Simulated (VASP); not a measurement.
# LaAs (P4/mmm) in VASP: notebook, part 2 of 2

VASP 6.6.1.

### 3 Single point, PBE

INCAR reads:

```
SYSTEM = LaAs
PREC = Accurate
ENCUT = 900
EDIFF = 1E-8
ISMEAR = 1
SIGMA = 0.1
LREAL = .False.
LASPH = .True.
NELM = 100
ALGO = Normal
ISIF = 2
LWAVE = .False.
LCHARG = .False.
GGA = PE
ADDGRID = .False.
```

KPOINTS reads:

```
regular mesh
0
Gamma
  17 17 19
  0 0 0
```

POSCAR reads:

```
LaAs
1.0
    3.9011810000      0.0000000000      0.0000000000
    0.0000000000      3.9011810000      0.0000000000
    0.0000000000      0.0000000000      3.3887170000
La As
1 1
Direct
    0.0000000000      0.0000000000      0.0000000000
    0.5000000000      0.5000000000      0.5000000000
```

Potentials or basis: VASP PAW PBE potentials, release 64 (La, As).

Command:

```console
cat potpaw_PBE.64/La/POTCAR potpaw_PBE.64/As/POTCAR > POTCAR
mpirun -np 1 vasp_std > vasp.out
```

OUTCAR:

```text
SYSTEM = LaAs
   PREC = Accurate
   ENCUT = 900
   EDIFF = 1E-8
   ISMEAR = 1
   LREAL = .False.
   LASPH = .True.
   NELM = 100
   ISIF = 2
   GGA = PE

 ion  position               nearest neighbor table
   1  0.000  0.000  0.000-   2 3.24   2 3.24   2 3.24   2 3.24   2 3.24   2 3.24   2 3.24   2 3.24

   2  0.500  0.500  0.500-   1 3.24   1 3.24   1 3.24   1 3.24   1 3.24   1 3.24   1 3.24   1 3.24

  LATTYP: Found a simple tetragonal cell.
 ALAT       =     3.9011810000
 C/A-ratio  =     0.8686387532

  Lattice vectors:

 A1 = (   3.9011810000,   0.0000000000,   0.0000000000)
 A2 = (   0.0000000000,   3.9011810000,   0.0000000000)
 A3 = (   0.0000000000,   0.0000000000,   3.3887170000)

Analysis of symmetry for initial positions (statically):
=====================================================================
 Subroutine PRICEL returns:
 Original cell was already a primitive cell.

 Routine SETGRP: Setting up the symmetry group for a
 simple tetragonal supercell.

 Subroutine GETGRP returns: Found 16 space group operations
 (whereof 16 operations were pure point group operations)
 out of a pool of 16 trial point group operations.

The static configuration has the point symmetry D_4h.

Analysis of symmetry for dynamics (positions and initial velocities):
=====================================================================
 Subroutine PRICEL returns:
 Original cell was already a primitive cell.

 Routine SETGRP: Setting up the symmetry group for a
 simple tetragonal supercell.

 Subroutine GETGRP returns: Found 16 space group operations
 (whereof 16 operations were pure point group operations)
 out of a pool of 16 trial point group operations.

The dynamic configuration has the point symmetry D_4h.

 Subroutine INISYM returns: Found 16 space group operations
 (whereof 16 operations are pure point group operations),
 and found     1 'primitive' translations

----------------------------------------------------------------------------------------

                                     Primitive cell

  volume of cell :      51.5736

  direct lattice vectors                    reciprocal lattice vectors
     3.901181000  0.000000000  0.000000000     0.256332634  0.000000000  0.000000000
     0.000000000  3.901181000  0.000000000     0.000000000  0.256332634  0.000000000
     0.000000000  0.000000000  3.388717000     0.000000000  0.000000000  0.295096935

  length of vectors
     3.901181000  3.901181000  3.388717000     0.256332634  0.256332634  0.295096935

  position of ions in fractional coordinates (direct lattice)
     0.000000000  0.000000000  0.000000000
     0.500000000  0.500000000  0.500000000

  ion indices of the primitive-cell ions
   primitive index   ion index
                 1           1
                 2           2

----------------------------------------------------------------------------------------

 KPOINTS: regular mesh

Automatic generation of k-mesh.
 Grid dimensions read from file:
 generate k-points for:   17   17   19

 Generating k-lattice:

  Cartesian coordinates                     Fractional coordinates (reciprocal lattice)
[... 43 lines left out ...]
   number of dos      NEDOS =    301   number of ions     NIONS =      2
   total plane-waves  NPLWV =  57600
   dimension x,y,z NGX =    40 NGY =   40 NGZ =   36
   dimension x,y,z NGXF=    80 NGYF=   80 NGZF=   72
   ions per type =               1   1
   NGX,Y,Z   is equivalent  to a cutoff of  17.05, 17.05, 17.66 a.u.
   NGXF,Y,Z  is equivalent  to a cutoff of  34.09, 34.09, 35.32 a.u.
 SYSTEM =  LaAs
   PREC   = accura    normal or accurate (medium, high low for compatibility)
   ISTART =      0    job   : 0-new  1-cont  2-samecut
   ICHARG =      2    charge: 1-file 2-atom 10-const
   ISPIN  =      1    spin polarized calculation?
   LNONCOLLINEAR =      F non collinear calculations
   LSORBIT =      F    spin-orbit coupling
   LASPH  =      T    aspherical Exc in radial PAW
   ENCUT  =  900.0 eV  66.15 Ry    8.13 a.u.   9.54  9.54  8.29*2*pi/ulx,y,z
   NELM   =    100;   NELMIN=  2; NELMDL= -5     # of ELM steps
   EDIFF  = 0.1E-07   stopping-criterion for ELM
   LREAL  =      F    real-space projection
   EDIFFG = 0.1E-06   stopping-criterion for IOM
   NSW    =      0    number of steps for IOM
   IBRION =     -1    ionic relax: 0-MD 1-quasi-New 2-CG
   NFREE  =      0    steps in history (QN), initial steepest desc. (CG)
   ISIF   =      2    stress and relaxation
   ISYM   =      2    0-nonsym 1-usesym 2-fastsym
   POTIM  = 0.5000    time-step for ionic-motion
   TEBEG  =    0.0;   TEEND  =   0.0 temperature during run
   PSTRESS=    0.0 pullay stress
   NELECT =      16.0000    total number of electrons
   NUPDOWN=      -1.0000    fix difference up-down
   EMIN   =  10.00;   EMAX   =-10.00  energy-range for DOS
   EFERMI =   0.00;   METHOD = LEGACY
   ISMEAR =     1;   SIGMA  =   0.10  broadening in eV -4-tet -1-fermi 0-gaus
   EFERMI_NEDOS =   21; number of points for ismear=-14 and -15
   IALGO  =     38    algorithm
   IMIX   =      4    mixing-type and parameters
     AMIX     =   0.40;   BMIX     =  1.00
     AMIX_MAG =   1.60;   BMIX_MAG =  1.00
  volume/ion in A,a.u.               =      25.79       174.02
  Fermi-wavevector in a.u.,A,eV,Ry     =   1.108253  2.094295 16.711018  1.228225
  Thomas-Fermi vector in A             =   2.244778
   LORBIT       =      0    0 simple, 1 ext, 2 COOP (PROOUT), +10 PAW based schemes
   GGA     = PE    functional components
   LHFCALC =     F    Hartree Fock is set to
   AEXX    =    0.0000 exact exchange contribution
   IVDW    =     0    specifies the selected vdW correction
   LEPSILON=     F    determine dielectric tensor
   LRPA    =     F    only Hartree local field effects (RPA)
 non-spin polarized calculation
 Methfessel and Paxton  Order N= 1 SIGMA  =   0.10
  energy-cutoff  :      900.00
  volume of cell :       51.57
 maximum number of plane-waves:      3193
 NGX is ok and might be reduce to    40
   NGX = 19   NGY = 19   NGZ = 17

 number of electron      16.0000000 magnetization

 Free energy of the ion-electron system (eV)
  ---------------------------------------------------
  ext. energy  EPLUGINS =         0.00000000
  ---------------------------------------------------
  free energy    TOTEN  =       -11.95205661 eV

  energy without entropy =      -11.95160415  energy(sigma->0) =      -11.95190579

 E-fermi :   8.0746     XC(G=0): -10.2819

 val. band max:        8.0698987699   @ k =   0.4118   0.2353   0.0526
 cond. band min:       8.0758630349   @ k =   0.4706   0.2353   0.0526
 fundamental gap:      0.0059642650
 Fermi energy:         8.0745671917

 k-point     1 :       0.0000    0.0000    0.0000
  band No.  band energies     occupation
      1     -24.8230      2.00000
      2      -8.3349      2.00000
      3      -8.3349      2.00000
      4      -7.7468      2.00000
      5      -3.0943      2.00000
      6       7.0101      2.00000
      7       7.1096      2.00000
      8       7.5034      2.00000
      9       7.5034      2.00000
     10       8.9856     -0.00000
     11       9.9139     -0.00000
     12       9.9139     -0.00000
[... 331 lines left out ...]
 k-point    24 :       0.4706    0.1176    0.0000
  band No.  band energies     occupation
      1     -24.7705      2.00000
      2      -9.0867      2.00000
      3      -8.3380      2.00000
      4      -7.6845      2.00000
      5      -1.8823      2.00000
      6       3.9160      2.00000
      7       6.0822      2.00000
      8       7.8335      2.00342
      9       8.4673     -0.00000
     10       9.6059     -0.00000
     11       9.8324     -0.00000
     12       9.8747     -0.00000

 [... further k-points ...]

------------------------ aborting loop because EDIFF is reached ----------------------------------------

  FORCE on cell =-STRESS in cart. coord.  units (eV):
  Direction    XX          YY          ZZ          XY          YZ          ZX
  --------------------------------------------------------------------------------------
  -------------------------------------------------------------------------------------
  Total       -0.0111237     -0.0111237     -0.0268136      0.0000000      0.0000000     -0.0000000
  in kB       -0.3455672     -0.3455672     -0.8329875      0.0000000      0.0000000     -0.0000000
  external PRESSURE =      -0.5080407 kB  Pullay stress =       0.0000000 kB

 VOLUME and BASIS-vectors are now :
 -----------------------------------------------------------------------------
  energy-cutoff  :      900.00
  volume of cell :       51.57
      direct lattice vectors                 reciprocal lattice vectors
     3.901181000  0.000000000  0.000000000     0.256332634  0.000000000  0.000000000
     0.000000000  3.901181000  0.000000000     0.000000000  0.256332634  0.000000000
     0.000000000  0.000000000  3.388717000     0.000000000  0.000000000  0.295096935

 POSITION                                       TOTAL-FORCE (eV/Angst)
 -----------------------------------------------------------------------------------
      0.00000      0.00000      0.00000         0.000000      0.000000      0.000000
      1.95059      1.95059      1.69436         0.000000      0.000000      0.000000
 -----------------------------------------------------------------------------------
    total drift:                                0.000000      0.000000     -0.000000

  FREE ENERGIE OF THE ION-ELECTRON SYSTEM (eV)
  ---------------------------------------------------
  free  energy   TOTEN  =       -11.9520566077 eV

  energy  without entropy=      -11.9516041469  energy(sigma->0) =      -11.95190579
```

OSZICAR:

```text
N       E                     dE             d eps       ncg     rms          rms(c)
DAV:   1     0.154970246446E+03    0.15497E+03   -0.83584E+03 10800   0.265E+03
DAV:   2     0.106022720248E+00   -0.15486E+03   -0.15062E+03 16128   0.262E+02
DAV:   3    -0.112434619299E+02   -0.11349E+02   -0.11150E+02 14472   0.118E+02
DAV:   4    -0.119700307484E+02   -0.72657E+00   -0.69210E+00 20700   0.216E+01
DAV:   5    -0.120135699006E+02   -0.43539E-01   -0.39100E-01 17188   0.489E+00    0.311E+00
DAV:   6    -0.119531871425E+02    0.60383E-01   -0.17290E-01 19776   0.335E+00    0.189E+00
DAV:   7    -0.119469594751E+02    0.62277E-02   -0.60659E-02 14464   0.308E+00    0.717E-01
DAV:   8    -0.119521364490E+02   -0.51770E-02   -0.25916E-02 20172   0.156E+00    0.249E-01
DAV:   9    -0.119520793983E+02    0.57051E-04   -0.36828E-03 16144   0.988E-01    0.647E-02
DAV:  10    -0.119520418311E+02    0.37567E-04   -0.37983E-04 19104   0.302E-01    0.476E-02
DAV:  11    -0.119520566093E+02   -0.14778E-04   -0.70942E-05 15520   0.153E-01    0.718E-03
DAV:  12    -0.119520568795E+02   -0.27021E-06   -0.60657E-06 20056   0.334E-02    0.187E-03
DAV:  13    -0.119520567432E+02    0.13632E-06   -0.93837E-07 19804   0.785E-03    0.122E-03
DAV:  14    -0.119520566356E+02    0.10761E-06   -0.17288E-07 19812   0.445E-03    0.403E-04
DAV:  15    -0.119520566132E+02    0.22425E-07   -0.58276E-09 10844   0.141E-03    0.807E-05
DAV:  16    -0.119520566077E+02    0.54617E-08   -0.19505E-09 10744   0.992E-04
   1 F= -.11952057E+02 E0= -.11951906E+02  d E =-.452461E-03
```

stdout:

```text
POSCAR found type information on POSCAR LaAs
 POSCAR found :  2 types and       2 ions
 scaLAPACK will be used
 LDA part: xc-table for (Slater+PW92), standard interpolation
 POSCAR, INCAR and KPOINTS ok, starting setup
 FFT: planning ... GRIDC
 FFT: planning ... GRID_SOFT
 FFT: planning ... GRID
 WAVECAR not read
 entering main loop
```

It took 12 min on 1 thread of AMD EPYC 7R13 (Zen 3), shared host; peak memory 0.98 GiB.

What came out:

```yaml
Free_energy: -11.9521 eV
Pressure: -0.1 GPa
Band_gap_on_the_k_mesh: none (metal or under the smearing width)
```

### 4 Single point, PBE

INCAR reads:

```
PREC = Accurate ; ENCUT = 500
EDIFF = 1E-6 ; ISMEAR = 0
SIGMA = 0.02 ; LREAL = False
LASPH = True ; NELM = 80
ALGO = Normal ; ISIF = 2
LWAVE = False ; LCHARG = False
GGA = PE
```

KPOINTS reads:

```
Automatic mesh
0
Gamma
  3 3 4
```

POSCAR is that of step 3.

Potentials or basis: VASP PAW PBE potentials, release 64 (La_GW, As_GW).

Command:

```console
cat potpaw_PBE.64/La_GW/POTCAR potpaw_PBE.64/As_GW/POTCAR > POTCAR
mpirun -np 1 vasp_std > vasp.out
```

Wall time 9.7 s (1 thread of Intel Xeon Platinum 8375C at 2.90GHz (Ice Lake), shared host); peak memory 0.16 GiB.

The run converged. Its results:

- Free energy: -11.8919 eV
- Pressure: -1.1 GPa
- Band gap on the k mesh: none (metal or under the smearing width)

Stress tensor (GPa, compression positive):
```
 0.84  0.00  0.00
 0.00  0.84  0.00
 0.00  0.00 -5.00
```

Levels at points of the mesh, in eV from the Fermi level:
```tsv
k point	band 5	band 6	band 7	band 8	band 9	band 10	band 11	band 12
(0.00, 0.00, 0.00)	-11.13	-0.97	-0.90	-0.51	-0.51	0.93	1.82	1.83
(0.00, 0.00, 0.50)	-9.38	-4.54	-1.48	-1.48	0.52	1.37	1.82	1.96
```

Caveat: the k mesh is coarse (spacing up to 0.54 Å⁻¹), so the values aren't converged. Spin-orbit coupling is left out, which matters for the levels of La.

### 5 Single point, PBE

INCAR reads:

```
PREC = Accurate
ENCUT = 500
EDIFF = 1E-7
ISMEAR = 0
SIGMA = 0.02
LREAL = F
LASPH = T
NELM = 80
ALGO = Normal
ISIF = 2
LWAVE = F
LCHARG = F
GGA = PE
```

KPOINTS reads:

```
regular mesh
0
Gamma
  4 4 4
```

POSCAR is that of step 4.

Potentials or basis: VASP PAW PBE potentials, release 64 (La_GW, As_GW).

Command:

```console
cat potpaw_PBE.64/La_GW/POTCAR potpaw_PBE.64/As_GW/POTCAR > POTCAR
mpirun -np 1 vasp_std > vasp.out
```

OUTCAR:

```text
PREC = Accurate
   ENCUT = 500
   EDIFF = 1E-7
   ISMEAR = 0
   LREAL = F
   LASPH = T
   NELM = 80
   ISIF = 2
   GGA = PE

 ion  position               nearest neighbor table
   1  0.000  0.000  0.000-
   2  0.500  0.500  0.500-

  LATTYP: Found a simple tetragonal cell.
 ALAT       =     3.9011810000
 C/A-ratio  =     0.8686387532

  Lattice vectors:

[... 446 lines left out ...]
     11      10.5111      0.00000
     12      10.6902      0.00000

------------------------ aborting loop because EDIFF is reached ----------------------------------------

  FORCE on cell =-STRESS in cart. coord.  units (eV):
  Direction    XX          YY          ZZ          XY          YZ          ZX
  --------------------------------------------------------------------------------------
  -------------------------------------------------------------------------------------
  Total        0.5179731      0.5179731     -1.6218109      0.0000000      0.0000000      0.0000000
  in kB       16.0912691     16.0912691    -50.3829162      0.0000000      0.0000000      0.0000000
  external PRESSURE =      -6.0667926 kB  Pullay stress =       0.0000000 kB

 VOLUME and BASIS-vectors are now :
 -----------------------------------------------------------------------------
  energy-cutoff  :      500.00
  volume of cell :       51.57
      direct lattice vectors                 reciprocal lattice vectors
     3.901181000  0.000000000  0.000000000     0.256332634  0.000000000  0.000000000
     0.000000000  3.901181000  0.000000000     0.000000000  0.256332634  0.000000000
     0.000000000  0.000000000  3.388717000     0.000000000  0.000000000  0.295096935

 POSITION                                       TOTAL-FORCE (eV/Angst)
 -----------------------------------------------------------------------------------
      0.00000      0.00000      0.00000         0.000000      0.000000      0.000000
      1.95059      1.95059      1.69436         0.000000      0.000000      0.000000
 -----------------------------------------------------------------------------------
    total drift:                                0.000000      0.000000      0.000000

  FREE ENERGIE OF THE ION-ELECTRON SYSTEM (eV)
  ---------------------------------------------------
  free  energy   TOTEN  =       -11.8909388854 eV

  energy  without entropy=      -11.8903771287  energy(sigma->0) =      -11.89065801
```

stdout:

```text
POSCAR found type information on POSCAR LaAs
 POSCAR found :  2 types and       2 ions
 scaLAPACK will be used
 LDA part: xc-table for (Slater+PW92), standard interpolation
 POSCAR, INCAR and KPOINTS ok, starting setup
 FFT: planning ... GRIDC
 FFT: planning ... GRID_SOFT
 FFT: planning ... GRID
 WAVECAR not read
 entering main loop
```

Wall time 12 s (1 thread of Intel Xeon Platinum 8488C (Sapphire Rapids), shared host); peak memory 0.16 GiB.

What came out:

| Item | Value |
| --- | --- |
| Free energy | -11.8909 eV |
| Pressure | -0.6 GPa |
| Band gap on the k mesh | none (metal or under the smearing width) |

Caveat: the k mesh is coarse (spacing up to 0.46 Å⁻¹), so the values aren't converged. The run has no spin-orbit coupling, so splittings on La are missing.

### 6 Single point, PBE

INCAR reads:

```
ALGO = Normal ; EDIFF = 1E-6
ENCUT = 500 ; GGA = PE
ISIF = 2 ; ISMEAR = 0
LASPH = True ; LCHARG = False
LREAL = False ; LWAVE = False
NBANDS = 15 ; NELM = 60
PREC = Accurate ; SIGMA = 0.02
```

KPOINTS reads:

```
k-points
0
Gamma
  3 3 3
```

POSCAR is that of step 5.

Potentials or basis: VASP PAW PBE potentials, release 64 (La_GW, As_GW).

Command:

```console
cat potpaw_PBE.64/La_GW/POTCAR potpaw_PBE.64/As_GW/POTCAR > POTCAR
mpirun -np 1 vasp_std > vasp.out
```

Run time: 14 s. Hardware: 1 thread of Intel Xeon Platinum 8259CL at 2.50GHz (Skylake/Cascade Lake), shared host; peak memory 0.15 GiB.

It converged, with:

* Free energy: -11.9093 eV
* Pressure: -1.6 GPa
* Band gap on the k mesh: none (metal or under the smearing width)

Stress tensor (GPa, compression positive):
```
 2.55  0.00  0.00
 0.00  2.55  0.00
 0.00  0.00 -9.83
```

Levels at points of the mesh, in eV from the Fermi level:
| k point | band 6 | band 7 | band 8 | band 9 | band 10 | band 11 |
| --- | --- | --- | --- | --- | --- | --- |
| (0.00, 0.00, 0.00) | -1.03 | -0.91 | -0.64 | -0.64 | 0.79 | 1.81 |

Caveat: the k mesh is coarse (spacing up to 0.62 Å⁻¹), so the values aren't converged. Spin-orbit coupling is left out, which matters for the levels of La.

### 7 The reference run

An earlier run on the cell as given: functional PBE; potentials or basis VASP PAW PBE potentials, release 64 (La, As); cutoff 520 eV; k mesh 7 × 7 × 8; occupations fermi-dirac, width 0.05 eV; no spin polarisation.

- Pressure: 0.0 GPa
- Band gap on the k mesh: none (metal or under the smearing width)

### 8 Summary

```csv
potentials or basis,k mesh,cutoff (eV),smearing,mesh quality,gap on the mesh (eV),pressure (GPa)
"VASP PAW PBE potentials, release 64 (La_GW, As_GW)",3 × 3 × 4,400,gaussian 0.02 eV,coarse,none,-1.3
"VASP PAW PBE potentials, release 64 (La, As)",17 × 17 × 19,900,methfessel-paxton 0.1 eV,not flagged,none,-0.1
"VASP PAW PBE potentials, release 64 (La_GW, As_GW)",3 × 3 × 4,500,gaussian 0.02 eV,coarse,none,-1.1
"VASP PAW PBE potentials, release 64 (La_GW, As_GW)",4 × 4 × 4,500,gaussian 0.02 eV,coarse,none,-0.6
"VASP PAW PBE potentials, release 64 (La_GW, As_GW)",3 × 3 × 3,500,gaussian 0.02 eV,coarse,none,-1.6
"VASP PAW PBE potentials, release 64 (La, As)",7 × 7 × 8,520,fermi-dirac 0.05 eV,not flagged,none,0.0
```

Alike in all rows: task single point; level PBE; no spin polarisation; cell as given.

Caveats: some runs use coarse meshes.

Total energies depend on the potentials used, so only differences within one code and one set of settings carry meaning.
